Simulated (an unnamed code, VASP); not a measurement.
**Cross-check of BaS between VASP and the unnamed code**

One calculation is typed for both programs; each brings its own data sets. How far apart do they land? The cell is taken from a series of runs on this material, whose earlier steps may have relaxed, scaled, displaced or heated it; both programs get it as it stands.

Program: the unnamed code. Level of theory: plane waves, with VASP 6.6.1 beside it; HSE06. Results are calculated unless marked as measured.

## (1) The starting structure

The structure is cubic, space group Fm-3m (No. 225). The conventional cell has a = 6.429 Å, b = 6.429 Å, c = 6.429 Å, α = 90.00°, β = 90.00°, γ = 90.00°. Nearest to Ba lie 6 S at 3.21 Å. Nearest to S lie 6 Ba at 3.21 Å. Farther neighbours and most contacts between anions are not listed.

## (2) VASP: single point, HSE06

A single point takes one fixed geometry, so differences don't come from the geometry; what else differs is listed under the comparison.

Lines of VASP's logs that name or quote its potential files are left out.

The run reads the wave functions of an earlier VASP run, which isn't shown here.

Input file INCAR:

```
SYSTEM = BaS
PREC = Accurate
ENCUT = 400
EDIFF = 1E-06
NELM = 100
ISMEAR = 0
SIGMA = 0.01
LREAL = .FALSE.
ALGO = Normal
LHFCALC = .TRUE.
AEXX = 0.25
GGA = PE
HFSCREEN = 0.208
LASPH = .TRUE.
NBANDS = 14
PRECFOCK = Fast
LORBIT = 11
LWAVE = .FALSE.
LCHARG = .FALSE.
KPAR = 8
ISIF = 2
```

Input file POSCAR:

```
BaS
1.0
    0.0000000000      3.2144944542      3.2144944542
    3.2144944542      0.0000000000      3.2144944542
    3.2144944542      3.2144944542      0.0000000000
Ba S
1 1
Direct
    0.0000000000      0.0000000000      0.0000000000
    0.5000000000      0.5000000000      0.5000000000
```

Input file KPOINTS:

```
Automatic mesh
0
Gamma
4 4 4
0 0 0
```

PAW data sets: Ba_sv and S (PBE family, release 64).

Started as:

```sh
$ mpirun -np 8 vasp_std
```

Numbers of over 12 decimals in the logs are rounded to 6 here.

Log:

```text
[banner, memory and clock lines left out]
running    8 mpi-ranks, on    1 nodes
 distrk:  each k-point on    1 cores,    8 groups
 distr:  one band on    1 cores,    1 groups

 POSCAR found type information on POSCAR BaS
 POSCAR found :  2 types and       2 ions
|                                                                             |
|           W    W    AA    RRRRR   N    N  II  N    N   GGGG   !!!           |
|           W    W   A  A   R    R  NN   N  II  NN   N  G    G  !!!           |
|           W    W  A    A  R    R  N N  N  II  N N  N  G       !!!           |
|           W WW W  AAAAAA  RRRRR   N  N N  II  N  N N  G  GGG   !            |
|           WW  WW  A    A  R   R   N   NN  II  N   NN  G    G                |
|           W    W  A    A  R    R  N    N  II  N    N   GGGG   !!!           |
|                                                                             |
|     For optimal performance we recommend to set                             |
|       NCORE = 2 up to number-of-cores-per-socket                            |
|     NCORE specifies how many cores store one orbital (NPAR=cpu/NCORE).      |
|     This setting can greatly improve the performance of VASP for DFT.       |
|     The default, NCORE=1 might be grossly inefficient on modern             |
|     multi-core architectures or massively parallel machines. Do your        |
|     Unfortunately you need to use the default for GW and RPA                |
|     calculations (for HF NCORE is supported but not extensively tested      |
|     yet).                                                                   |
|                                                                             |

 LDA part: xc-table for (Slater+PW92), standard interpolation
 found WAVECAR, reading the header
 POSCAR, INCAR and KPOINTS ok, starting setup
 FFT: planning ... GRIDC
 FFT: planning ... GRID_SOFT
 FFT: planning ... GRID
 reading WAVECAR
 the WAVECAR file was read successfully
 initial charge from wavefunction
 entering main loop
       N       E                     dE             d eps       ncg     rms          rms(c)
DAV:   1    -0.115444169776E+02   -0.11544E+02   -0.14196E-01   230   0.338E+00    0.107E+00
DAV:   2    -0.115463789156E+02   -0.19619E-02   -0.16871E-02   292   0.790E-01    0.658E-01
DAV:   3    -0.115455825918E+02    0.79632E-03   -0.11801E-03   260   0.255E-01    0.414E-01
DAV:   4    -0.115454426645E+02    0.13993E-03   -0.32917E-04   254   0.126E-01    0.268E-01
DAV:   5    -0.115453917635E+02    0.50901E-04   -0.58235E-05   282   0.505E-02    0.159E-01
DAV:   6    -0.115453722694E+02    0.19494E-04   -0.15029E-05   260   0.268E-02    0.829E-02
DAV:   7    -0.115453668533E+02    0.54161E-05   -0.51038E-06   266   0.161E-02    0.393E-02
DAV:   8    -0.115453653517E+02    0.15017E-05   -0.13632E-06   196   0.937E-03    0.190E-02
DAV:   9    -0.115453650086E+02    0.34309E-06   -0.59027E-07   172   0.630E-03
   1 F= -.11545365E+02 E0= -.11545365E+02  d E =-.642776E-46
```

Hardware: 8 MPI ranks of Intel Xeon Platinum 8259CL at 2.50GHz (Skylake/Cascade Lake), shared host.

From OUTCAR (step 2):

```text
ion  position               nearest neighbor table
   1  0.000  0.000  0.000-   2 3.21   2 3.21   2 3.21   2 3.21   2 3.21   2 3.21
   2  0.500  0.500  0.500-   1 3.21   1 3.21   1 3.21   1 3.21   1 3.21   1 3.21

  LATTYP: Found a face centered cubic cell.
 ALAT       =     6.4289889084

 Subroutine GETGRP returns: Found 48 space group operations
 (whereof 48 operations were pure point group operations)

The static configuration has the point symmetry O_h .

 Found      8 irreducible k-points:

   k-points           NKPTS =      8   k-points in BZ     NKDIM =     64   number of bands    NBANDS=     14

   dimension x,y,z NGX =    30 NGY =   30 NGZ =   30
   dimension x,y,z NGXF=    60 NGYF=   60 NGZF=   60

   ENCUT  =  400.0 eV  29.40 Ry    5.42 a.u.   7.41  7.41  7.41*2*pi/ulx,y,z

   NELECT =      16.0000    total number of electrons

 k-points in reciprocal lattice and weights: Automatic mesh
   0.00000000  0.00000000  0.00000000       0.016
   0.25000000  0.00000000  0.00000000       0.125
   0.50000000  0.00000000  0.00000000       0.062
   0.25000000  0.25000000  0.00000000       0.094
   0.50000000  0.25000000  0.00000000       0.375
  -0.25000000  0.25000000  0.00000000       0.188
   0.50000000  0.50000000  0.00000000       0.047
  -0.25000000  0.50000000  0.25000000       0.094

  exchange ACFDT corr.  =         0.00000000  see jH, gK, PRB 81, 115126

 average (electrostatic) potential at core
       1 -33.4329       2 -84.1239

 E-fermi :   0.7987

 k-point     1 :       0.0000    0.0000    0.0000
  band No.  band energies     occupation
    ...
      4     -11.1762      2.00000
      5     -10.7030      2.00000
      6       0.6996      2.00000
      7       0.6996      2.00000
      8       0.6996      2.00000
      9       5.1819      0.00000
     10       5.6096      0.00000
     11       5.6096      0.00000
     12       5.6096      0.00000
     13       6.5408      0.00000
    ...

 k-point     2 :       0.2500    0.0000    0.0000
  band No.  band energies     occupation
    ...
      4     -11.1918      2.00000
      5      -9.7632      2.00000
      6      -0.4775      2.00000
      7       0.0692      2.00000
      8       0.0692      2.00000
      9       5.7978      0.00000
     10       6.5312      0.00000
     11       6.5312      0.00000
     12       7.0213      0.00000
     13       8.1778      0.00000
    ...

 k-point     3 :       0.5000    0.0000    0.0000
  band No.  band energies     occupation
    ...
      4     -11.2069      2.00000
      5      -9.2576      2.00000
      6      -1.3246      2.00000
      7      -0.4147      2.00000
      8      -0.4147      2.00000
      9       7.2864      0.00000
     10       7.3325      0.00000
     11       8.1734      0.00000
     12       8.1734      0.00000
     13      10.8623      0.00000
    ...

  Total        0.0490785      0.0490785      0.0490785      0.0000000     -0.0000000      0.0000000
  in kB        1.1836779      1.1836779      1.1836779      0.0000000     -0.0000000      0.0000000
  external PRESSURE =       1.1836779 kB  Pullay stress =       0.0000000 kB

  energy-cutoff  :      400.00
  volume of cell :       66.43
      direct lattice vectors                 reciprocal lattice vectors
     0.000000000  3.214494454  3.214494454    -0.155545454  0.155545454  0.155545454
     3.214494454  0.000000000  3.214494454     0.155545454 -0.155545454  0.155545454
     3.214494454  3.214494454  0.000000000     0.155545454  0.155545454 -0.155545454

 POSITION                                       TOTAL-FORCE (eV/Angst)
 -----------------------------------------------------------------------------------
      0.00000      0.00000      0.00000        -0.000000      0.000000     -0.000000
      3.21449      3.21449      3.21449         0.000000     -0.000000      0.000000
 -----------------------------------------------------------------------------------
    total drift:                               -0.000002     -0.000002     -0.000002

  FREE ENERGIE OF THE ION-ELECTRON SYSTEM (eV)
  ---------------------------------------------------
  free  energy   TOTEN  =       -11.5453650086 eV

  energy  without entropy=      -11.5453650086  energy(sigma->0) =      -11.54536501

 total charge
# of ion       s       p       d       tot
------------------------------------------
    1        2.006   5.625   0.239   7.870
    2        1.313   2.443   0.000   3.756
--------------------------------------------------
tot          3.319   8.068   0.239  11.626

[... 3 further parts left out ...]
```

Harder data sets than Ba_sv exist (the GW ones), and pressures, volumes and forces can shift noticeably with them.

## (3) the unnamed code: single point, HSE06

The unnamed code runs on its PAW soft_1 files.

The same cell, functional and mesh now go to the unnamed code, which takes its cutoff from its data sets.

Input file input.yaml:

```yaml
crystal:
  lattice:
    - [0.0, 3.2144944542, 3.2144944542]
    - [3.2144944542, 0.0, 3.2144944542]
    - [3.2144944542, 3.2144944542, 0.0]
  atoms:
    - { symbol: Ba, position: [0.0, 0.0, 0.0] }
    - { symbol: S, position: [0.5, 0.5, 0.5] }
kpoints:
  mp_grid: { grid: [4, 4, 4] }
  band_path:
    path:
      - [0.0, 0.0, 0.0]
      - [0.5, 0.0, 0.5]
      - [0.625, 0.25, 0.625]
      - [0.375, 0.375, 0.75]
      - [0.5, 0.5, 0.5]
      - [0.5, 0.25, 0.75]
    npoints: 1
hamiltonian:
  xc: hse06
  pseudopotentials: { kind: paw, paw: { folder: soft_1 } }
scf:
  occupations: { method: fixed }
  n_extra_bands: 4
output:
  eigenvalues: true
```

Started as:

```sh
$ dft run input.yaml --threads 24 --pin off --max-ram 82944MiB --backend cuda --events-out ev --progress --plain --runs-dir out --devices 1 --max-vram 78GiB
```

Log:

```text
scf.n_extra_bands = 4 over 8 filled bands (N_el = 16.0): the run solves 12 bands
GPUs: using 1 of 1 available (devices: 1).
Engine: dft, aarch64-unknown-linux-gnu
Pseudopotentials: kind: paw
Pseudopotential: Ba, paw, valence charge 10, recommended cutoff 420 eV (normal), soft_1/Ba.paw
Pseudopotential: S, paw, valence charge 6, recommended cutoff 420 eV (normal), soft_1/S.paw
Functional definition: HSE06
  parameter a = 0.25
  parameter omega = 0.11/bohr
  exchange = pbe_x - a*pbe_x_sr(omega) + a*exact_x_sr(omega)
  correlation = pbe_c
davidson cushion auto → on  (no smearing: the cushion is to keep the highest requested band from converging to the state above it; pin scf.eigensolver.cushion to override)
device memory: the entry about to start is reckoned to put 2.0 GiB on a device that reports 160.2 GiB free (of which the cap on the GPU budget leaves the run 78.0 GiB)
GPU FFT provider: cuFFT
GPU libraries: cuBLAS 13.8.1, cuFFT 12.4.0, cuSOLVER 12.3.2
GPU matrix products: emulated (plane waves: as basis.precision tells), large ones in fixed point in workspaces of 1.00 GiB
Crystal: 2 atoms, lattice volume = 66.431 Å³
Basis set: ecut = 420 eV, 1291 PW (Γ)
Bands: 12, of which v1, the nominal top of the filled ones, is band 8 counted from 1 (7 counted from 0)
Symmetry: 48 space group operations
Space group: Fm-3m (ITA 225), of the structure as read, at distance tolerance 4.1e-5 Å
k-points: 8 of 64
Non-local potential: Ba, projectors of the file, l = 0: 3, l = 1: 2, l = 2: 2, l = 3: 2
Non-local potential: S, projectors of the file, l = 0: 2, l = 1: 2, l = 2: 1
PAW form: soft (Blöchl's): semilocal exchange-correlation on the pseudo side does not see the compensation charge
PAW frozen core: Ba, regenerated for the run's functional, and the local potential with it (the file was generated under x = pbe(κ = 0.804, μ = 0.219515), c = pbe(β = 0.066725))
PAW frozen core: S, regenerated for the run's functional, and the local potential with it (the file was generated under x = pbe(κ = 0.804, μ = 0.219515), c = pbe(β = 0.066725))
PAW one-centre angular grid: Ba, 194 points (default); XC on 64 Gauss nodes
PAW one-centre angular grid: S, 110 points (default); XC on 64 Gauss nodes
Initial density: superposition of atomic densities (chi_scale 0.1, normalization cell, long waves kept (reshape's long-wave potential 0.00 eV rms))
Initial wavefunctions: pseudopotential atomic-orbital guess
GPU buffer pool allocated for 32768 grid points (all kernels)
GPU transforms: local potential and band sums: pruned to the plane-wave sphere, on 30×32×32
Functional: x = pbe(κ = 0.804, μ = 0.219515), c = pbe(β = 0.066725), warm-up for x = pbe(κ = 0.804, μ = 0.219515) + 0.25 (exact − pbe) at short range (hse, ω = 0.207870 Å⁻¹), c = pbe(β = 0.066725); HSE06 as pw.x's `hse` composes it (authors' and Libxc's form: `xc: wpbeh`)
SCF iter   1: F=—  HF=-6856.082962 eV  |F-HF|=—  |Δ(HF+E_count)|=         —  Δρ=2.12e-2  dr2=4.80e-1  ethr=1.00e-1  ⟨swp⟩=6.8  Hψ=352  notcnv=0
preconditioner: auto → none  [insulator: Δε(μ)=1.928 eV  Ē_g=12.041 eV  n_scr=14 (ndim 8)  ℏωp=17.0 eV  f_vac=0.000]
SCF iter   2: F=—  HF=-6856.005240 eV  |F-HF|=—  |Δ(HF+E_count)|=   7.77e-2  Δρ=9.00e-3  dr2=9.83e-2  ethr=3.00e-3  ⟨swp⟩=5.1  Hψ=310  notcnv=0  defer=6
SCF iter   3: F=—  HF=-6856.013493 eV  |F-HF|=—  |Δ(HF+E_count)|=   8.25e-3  Δρ=4.91e-3  dr2=1.75e-2  ethr=6.14e-4  ⟨swp⟩=3.9  Hψ=271  notcnv=0
iter 4 solved again at ethr=4.63e-6 eV; its pass at ethr=1.09e-4 eV (dr2=7.40e-4 eV) is discarded
SCF iter   4: F=—  HF=-6856.018207 eV  |F-HF|=—  |Δ(HF+E_count)|=   4.71e-3  Δρ=9.68e-4  dr2=7.80e-4  ethr=4.63e-6  ⟨swp⟩=4.6  Hψ=572  notcnv=0  defer=5
SCF iter   5: F=-6856.018719 eV  HF=-6856.018713 eV  |F-HF|=5.64e-6  |Δ(HF+E_count)|=   5.06e-4  Δρ=8.10e-5  dr2=3.40e-6  ethr=4.63e-6  ⟨swp⟩=4.1  Hψ=301  notcnv=0
SCF 1 stopped early in 5 iterations: F = -6856.018719 eV  dr2 = 3.40e-6
  greatest PAW one-centre occupation: 0.955 electrons in one spin orbital (limit 2), on the Ba atom at site 0 (counted from 0), in its partial waves of l = 0
device memory: the entry about to start is reckoned to put 2.7 GiB on a device that reports 160.2 GiB free (of which the cap on the GPU budget leaves the run 78.0 GiB)
GPU FFT provider: cuFFT
GPU libraries: cuBLAS 13.8.1, cuFFT 12.4.0, cuSOLVER 12.3.2
GPU matrix products: emulated (plane waves: as basis.precision tells), large ones in fixed point in workspaces of 1.00 GiB
Initial density: handed on by an earlier stage of this run
Initial wavefunctions: those handed on with the density
GPU buffer pool allocated for 32768 grid points (all kernels)
GPU transforms: local potential and band sums: pruned to the plane-wave sphere, on 30×32×32
Functional: x = pbe(κ = 0.804, μ = 0.219515) + 0.25 (exact − pbe) at short range (hse, ω = 0.207870 Å⁻¹), c = pbe(β = 0.066725); HSE06 as pw.x's `hse` composes it (authors' and Libxc's form: `xc: wpbeh`)
Exchange kernel: α = 0.2500, screened, ω = 0.2079 Å⁻¹, Wigner–Seitz truncation, v(0) = 1039.6652 eV·Å³, q-mesh 4×4×4, nearest image of the exchange supercell L = 18.18 Å, pair-density grid 18×18×18, without the augmentation charges, whose exchange is taken in its separable form by FFT convolution over the k-point mesh (sized by the pseudopotential files, 25×25×25 at the most), smooth part of the exact exchange by density-matrix convolution in up to 1.58 GiB of GPU memory as planned if the GPU has room (build and FFT work areas not counted)
Frozen-core exchange: fock
SCF iter   1: F=—  HF=-6861.622679 eV  |F-HF|=—  |Δ(HF+E_count)|=         —  Δρ=2.66e-3  dr2=8.93e-3  ethr=2.13e-7  ⟨swp⟩=10.6  Hψ=672  notcnv=0
preconditioner: auto → none  [insulator: Δε(μ)=3.179 eV  Ē_g=13.535 eV  n_scr=14 (ndim 8)  ℏωp=17.0 eV  f_vac=0.000]
SCF iter   2: F=—  HF=-6861.619569 eV  |F-HF|=—  |Δ(HF+E_count)|=   3.11e-3  Δρ=9.62e-4  dr2=7.58e-4  ethr=2.13e-7  ⟨swp⟩=6.9  Hψ=499  notcnv=0  defer=1
SCF iter   3: F=—  HF=-6861.622718 eV  |F-HF|=—  |Δ(HF+E_count)|=   3.15e-3  Δρ=4.42e-4  dr2=1.36e-4  ethr=2.13e-7  ⟨swp⟩=6.1  Hψ=449  notcnv=0  defer=12
SCF iter   4: F=—  HF=-6861.622711 eV  |F-HF|=—  |Δ(HF+E_count)|=   7.05e-6  Δρ=5.98e-5  dr2=4.60e-6  ethr=2.13e-7  ⟨swp⟩=4.4  Hψ=352  notcnv=0
SCF iter   5: F=-6861.622747 eV  HF=-6861.622747 eV  |F-HF|=3.69e-7  |Δ(HF+E_count)|=   3.62e-5  Δρ=2.85e-5  dr2=8.63e-7  ethr=1.18e-8  ⟨swp⟩=5.4  Hψ=374  notcnv=0  defer=4
SCF 2 stopped early in 5 iterations: F = -6861.622747 eV  dr2 = 8.63e-7
  greatest PAW one-centre occupation: 0.956 electrons in one spin orbital (limit 2), on the Ba atom at site 0 (counted from 0), in its partial waves of l = 0
hybrid outer 1: dexx = +3.611e-3 eV, tail = 5.88e-6 eV
GPU FFT provider: cuFFT
GPU libraries: cuBLAS 13.8.1, cuFFT 12.4.0, cuSOLVER 12.3.2
GPU matrix products: emulated (plane waves: as basis.precision tells), large ones in fixed point in workspaces of 1.00 GiB
GPU buffer pool allocated for 32768 grid points (all kernels)
GPU transforms: local potential and band sums: pruned to the plane-wave sphere, on 30×32×32
Exchange kernel: α = 0.2500, screened, ω = 0.2079 Å⁻¹, Wigner–Seitz truncation, v(0) = 1039.6652 eV·Å³, q-mesh 4×4×4, nearest image of the exchange supercell L = 18.18 Å, pair-density grid 18×18×18, without the augmentation charges, whose exchange is taken in its separable form by FFT convolution over the k-point mesh (sized by the pseudopotential files, 25×25×25 at the most), smooth part of the exact exchange by density-matrix convolution in up to 1.58 GiB of GPU memory as planned if the GPU has room (build and FFT work areas not counted)
Frozen-core exchange: fock
SCF iter   1: F=—  HF=-6861.622768 eV  |F-HF|=—  |Δ(HF+E_count)|=         —  Δρ=2.77e-5  dr2=2.81e-7  ethr=1.84e-7  ⟨swp⟩=3.8  Hψ=264  notcnv=0
preconditioner: auto → none  [insulator: Δε(μ)=3.142 eV  Ē_g=13.538 eV  n_scr=14 (ndim 8)  ℏωp=17.0 eV  f_vac=0.000]
iter 2 solved again at ethr=8.56e-11 eV; its pass at ethr=1.52e-9 eV (dr2=1.37e-8 eV) is discarded
SCF iter   2: F=-6861.622768 eV  HF=-6861.622768 eV  |F-HF|=3.93e-9  |Δ(HF+E_count)|=   5.18e-8  Δρ=7.97e-6  dr2=2.26e-8  ethr=8.56e-11  ⟨swp⟩=3.1  Hψ=564  notcnv=0
SCF 3 converged in 2 iterations: F = -6861.622768 eV  dr2 = 2.26e-8
hybrid outer 2: dexx = +1.135e-7 eV, tail = 4.94e-8 eV, Δε = 7.86e-4 eV (about 7.46e-5 eV left of the loop's levels)
device memory: the entry about to start is reckoned to put 0.3 GiB on a device that reports 160.1 GiB free (of which the cap on the GPU budget leaves the run 78.0 GiB)
NSCF: frozen V_eff on 6 k-points
hybrid SCF converged: 2 outer / 7 inner (+5 warm-up), last move |dexx| = 1.14e-7 eV, tail = 4.94e-8 eV
Stability not checked: this state was not tested for a lower state beside it, because the functional holds exact exchange (a hybrid, or Hartree-Fock), whose exchange loop this test does not read (fock_operator; see scf.lower_state_search)
Free energy (F): -6861.622768 eV
Frozen-core exchange: fock
Harris-Foulkes:  -6861.622768 eV  (|F-HF|=3.93e-9)
Internal energy: -6861.622768 eV  (E = F + TS)
E sigma→0 (E₀):  -6861.622768 eV
Fermi energy:    4.977851 eV
--- Per-component energies (eV) ---
  E_band       = -74.470447
  E_kinetic    = 264.929700
  E_local      = -439.905962  (includes V_loc(G=0)·N_el)
  E_nonlocal   = 126.722123
  E_hartree    = 128.729633
  E_xc         = -230.934118
  E_vxc        = -170.621513  (∫ρ·V_xc dr)
  E_exx        = -30.325169  (= α·E_x^exact, valence–valence)
  E_paw        = -5835.846761  (= ΣΔE_a)
  E_vpaw       = -52.404374  (= ΣTr[D̂ρ^β])
  E_aug_tail   = -0.000002  (compensation charges beyond the density's cutoff)
  E_ewald      = -844.750632
  E_core_change = -0.241580  (= ΣΔE_core)
  E_smearing   = -0.000000  (= −TS)
  E_closure    = -0.000000  (closes the sum)
  Σ components = -6861.622768   (vs F -6861.622768, Δ=0.00e0)
--- Band table (eV; the first three rows and the last of 8) ---
  k-point 0: bands = [... 4 lower, -6.3598, 4.9779, 4.9779, 4.9779, 9.5427, 9.9787, 9.9787, 9.9787]
  k-point 1: bands = [... 4 lower, -5.4057, 3.8460, 4.3870, 4.3870, 10.1080, 10.8642, 10.8642, 11.3730]
  k-point 2: bands = [... 4 lower, -4.9036, 3.0256, 3.9269, 3.9269, 11.4882, 11.6953, 12.5449, 12.5449]
  k-point 7: bands = [... 4 lower, -5.5679, 3.8631, 4.4940, 4.4940, 10.3019, 10.3019, 12.4536, 12.9993]
```

Elapsed: 3.1 s, on 1 × NVIDIA GB200 (shared by up to 2 runs) with 24 threads of Arm Neoverse V2, shared host; peak memory 1.2 GiB.

## (4) Side by side

Known differences besides the potentials themselves: exact exchange at q = 0 is treated differently, which shows on coarse meshes; VASP keeps PBE cores, the unnamed code makes them for the functional; fixed occupations in the unnamed code, narrow Gaussian smearing in VASP; the cutoff is 420 eV in the unnamed code and 400 eV in VASP; VASP takes a coarser grid for exact exchange (PRECFOCK = Fast). Total energies have different zeros and are not compared.

The two programs side by side:

```
              quantity  unnamed  VASP  difference
gap on the k mesh (eV)   3.142  3.050      +0.092
```

A gap on the mesh is an upper bound, since the band edges may lie between its points.

## (5) Summary of results

```yaml
difference_in_gap_on_the_k_mesh_single_point_hse06: 0.092 eV
```

In words: The difference in gap on the k mesh is 0.092 eV (single point, HSE06), beyond the 0.08 eV picked in this series as the mark of a large difference. What causes the difference of the single point, HSE06 pair stays open here. Such differences can come from data sets, numerical settings and the points named under the comparisons, not from the functional's error against experiment.

[Lines on the potential files, build, host, timing and source positions are cut from VASP's logs without a mark.]

[Logs are printed without paths, hosts, clocks, repeated set-up lines and the standing remarks that a program may print on its own settings, such as how far it seeks lower states.]

[Hosts, paths, dates, database ids (printed as entryN), source tags and the programs' standing remarks are cut or masked in the printed files.]

[VASP runs that did not converge can be left out without a line of their own.]
